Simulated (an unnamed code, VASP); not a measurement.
# MoSe2 in two plane-wave programs, part 3 of 3

Wanted: the spread between two codes on one cell, functional and k mesh. The structure shown comes from an earlier run, which isn't shown and may have moved the atoms alone.

VASP 6.6.1 and the unnamed code.

So far: The starting structure; the unnamed code: elastic constants, LDA, pair 1; VASP: elastic constants, LDA, pair 1; Differences.

### Step 5. The unnamed code: elastic constants, LDA, pair 2

Level of this step: the unnamed code beside VASP: Kohn-Sham DFT, plane waves, LDA (unnamed code).

Elastic constants are differences of stresses under small strains, so they test the stress and the mesh. The cell compared in this pair holds 118.23 Å³, against 123.85 Å³ for the pair before.

The structure shown comes from an earlier run, which isn't shown and may have moved the atoms alone.

File input.yaml:

```yaml
crystal:
  lattice:
    - [3.2470645896, 0.0, 0.0]
    - [-1.6235322948, 2.8120404223, 0.0]
    - [0.0, 0.0, 12.9481414183]
  atoms:
    - { symbol: Mo, position: [0.3333333333, 0.6666666667, 0.25] }
    - { symbol: Mo, position: [0.6666666667, 0.3333333333, 0.75] }
    - { symbol: Se, position: [0.3333333333, 0.6666666667, 0.621962567] }
    - { symbol: Se, position: [0.6666666667, 0.3333333333, 0.121962567] }
    - { symbol: Se, position: [0.3333333333, 0.6666666667, 0.878037433] }
    - { symbol: Se, position: [0.6666666667, 0.3333333333, 0.378037433] }
kpoints:
  mp_grid: { grid: [6, 6, 1] }
hamiltonian:
  xc: lda
scf:
  occupations: { method: gaussian, width: 0.02 }
output:
  forces: true
  stress: true
  eigenvalues: true
elastic:
  mode: relaxed_ion
  stencil: two_point
```

Started as:

```console
> dft run input.yaml --threads 8 --pin off --max-ram 16384MiB --backend cpu --events-out ev --progress --plain --runs-dir out
```

Numbers of over 12 decimals in the logs are rounded to 6 here.

The program printed:

```text
[...]
Crystal: 6 atoms, lattice volume = 118.228 Å³
Basis set: ecut = 420 eV, 2347 PW (Γ)
Bands: 56, of which v1, the nominal top of the filled ones, is band 46 counted from 1 (45 counted from 0)
Symmetry: 24 space group operations
[...]
k-points: 7 of 36
[...]
2.000e-3       0.0847      -31223.0785665       2    2843   2347   relax 3 steps, max|allowed force component| 1.69e-6 eV/Å
[...]
δ    σ_23 (GPa)             F (eV)   n_scf  n_hpsi   n_pw
    -2.000e-3      -0.0280      -31223.0785899       2    5249   2347   relax 5 steps, max|allowed force component| 3.68e-6 eV/Å
     2.000e-3       0.0280      -31223.0785899       2    5242   2347   relax 4 steps, max|allowed force component| 1.22e-5 eV/Å
[key lines of the parts left out:]
SCF converged after 12 iterations
Free energy (F): -31223.078622 eV
Fermi energy:    12.918665 eV
P = ⅓ Tr σ = -0.0014 GPa (-0.014 kbar)
```

Run time: 17 s. Hardware: 8 threads of Arm Neoverse V2, shared host; peak memory 0.63 GiB.

### Step 6. VASP: elastic constants, LDA, pair 2

The same cell, functional (in two slightly different forms), mesh and smearing now go to VASP, with its own data sets.

File INCAR:

```
SYSTEM = MoSe2
PREC = Accurate
ENCUT = 500
EDIFF = 1E-08
NELM = 120
ISMEAR = 0
SIGMA = 0.02
LREAL = .FALSE.
ALGO = Normal
GGA = CA
NBANDS = 32
LASPH = .TRUE.
LORBIT = 11
LWAVE = .FALSE.
LCHARG = .FALSE.
ISIF = 3
IBRION = 6
NFREE = 2
POTIM = 0.015
NSW = 1
GGA_COMPAT = .FALSE.
EFERMI = MIDGAP
KPAR = 2
```

File POSCAR:

```
MoSe2
1.0
    3.2470645896      0.0000000000      0.0000000000
   -1.6235322948      2.8120404223      0.0000000000
    0.0000000000      0.0000000000     12.9481414183
Mo Se
2 4
Direct
    0.3333333333      0.6666666667      0.2500000000
    0.6666666667      0.3333333333      0.7500000000
    0.3333333333      0.6666666667      0.6219625670
    0.6666666667      0.3333333333      0.1219625670
    0.3333333333      0.6666666667      0.8780374330
    0.6666666667      0.3333333333      0.3780374330
```

File KPOINTS:

```
Automatic mesh
0
Gamma
6 6 1
0 0 0
```

PAW data sets: Mo_sv and Se (LDA family, release 64).

Started as:

```console
> mpirun -np 2 vasp_std
```

The program printed:

```text
[... set-up lines as in an earlier step ...]
 entering main loop
       N       E                     dE             d eps       ncg     rms          rms(c)
DAV:   1     0.451275068978E+03    0.45128E+03   -0.27928E+04   504   0.147E+03
DAV:   2    -0.208873498015E+02   -0.47216E+03   -0.45940E+03   552   0.389E+02
DAV:   3    -0.467863271748E+02   -0.25899E+02   -0.25689E+02   576   0.778E+01
DAV:   4    -0.472350544404E+02   -0.44873E+00   -0.44779E+00   536   0.101E+01
[...]
DAV:  15    -0.452215748437E+02   -0.48218E-07   -0.31861E-07   560   0.234E-03    0.174E-03
DAV:  16    -0.452215748225E+02    0.21178E-07   -0.12689E-07   576   0.206E-03    0.284E-04
DAV:  17    -0.452215748231E+02   -0.60118E-09   -0.41972E-09   336   0.393E-04
   1 F= -.45221575E+02 E0= -.45221575E+02  d E =0.000000E+00
[... from here on, the cycles between the ionic steps are left out ...]
   2 F= -.45208583E+02 E0= -.45208583E+02  d E =0.000000E+00
   3 F= -.45195704E+02 E0= -.45195704E+02  d E =0.000000E+00
  14 F= -.45219490E+02 E0= -.45219490E+02  d E =0.000000E+00
  15 F= -.45219490E+02 E0= -.45219490E+02  d E =0.000000E+00
  16 F= -.45218383E+02 E0= -.45218383E+02  d E =0.000000E+00
  17 F= -.45218383E+02 E0= -.45218383E+02  d E =0.000000E+00
  18 F= -.45220581E+02 E0= -.45220581E+02  d E =0.000000E+00
  19 F= -.45220581E+02 E0= -.45220581E+02  d E =0.000000E+00
  20 F= -.45218607E+02 E0= -.45218607E+02  d E =0.000000E+00
  21 F= -.45220954E+02 E0= -.45220954E+02  d E =0.000000E+00
 Finite differences progress:
  Degree of freedom:  10/ 10
  Displacement:        2/  2
  Total:              20/ 20
```

OUTCAR, selected parts (step 6):

```text
  Total        0.2265590      0.2265590      0.0970132      0.0000000      0.0000000      0.0000000
  in kB        3.0702381      3.0702381      1.3146843      0.0000000      0.0000000      0.0000000
  external PRESSURE =       2.4850535 kB  Pullay stress =       0.0000000 kB

[... 3 further parts left out ...]
[key lines of the parts left out:]
E-fermi :   7.0721
```

Levels, forces or a CONTCAR printed for this step are those of its last displaced cell, not of the structure at rest.

### Step 7. Side by side

What differs besides the data sets and the points named for the pairs above, as far as they apply: the data sets hold 92 valence electrons in the unnamed code (on its default PAW (the set named soft_2) files) and 52 in VASP. Total energies have different zeros and are not compared.

Compared:

```csv
quantity,unnamed code,VASP,difference
C11 (GPa),192.8,193.2,-0.21 %
C22 (GPa),192.8,193.2,-0.21 %
C33 (GPa),44.4,45.1,-1.47 %
C12 (GPa),43.7,44.2,-1.16 %
C13 (GPa),12.2,12.3,-1.29 %
C23 (GPa),12.2,12.3,-1.29 %
C44 (GPa),14.0,14.0,-0.37 %
C55 (GPa),14.0,14.0,-0.37 %
C66 (GPa),74.6,74.5,+0.08 %
```

### Step 8. Summary of results

| Item | Value |
| --- | --- |
| difference in C13 (elastic constants, LDA, pair 1) | -2.7 % |
| difference in C33 (elastic constants, LDA, pair 2) | -1.5 % |

In words: The difference in C13 is -2.7 % (elastic constants, LDA, pair 1), within the 5 % picked in this series as the mark of a large difference. The data sets hold unlike numbers of valence electrons (92 in the unnamed code and 52 in VASP), so part of the differences may come from the potentials. Such differences can come from data sets, numerical settings and the points named under the comparisons, not from the functional's error against experiment.

[Lines on the potential files, build, host, timing and source positions are cut from VASP's logs without a mark.]

[Logs are printed without paths, hosts, clocks, repeated set-up lines and the standing remarks that a program may print on its own settings, such as how far it seeks lower states.]

[Hosts, paths, dates, database ids (printed as entryN), source tags and the programs' standing remarks are cut or masked in the printed files.]

[VASP runs that did not converge can be left out without a line of their own.]
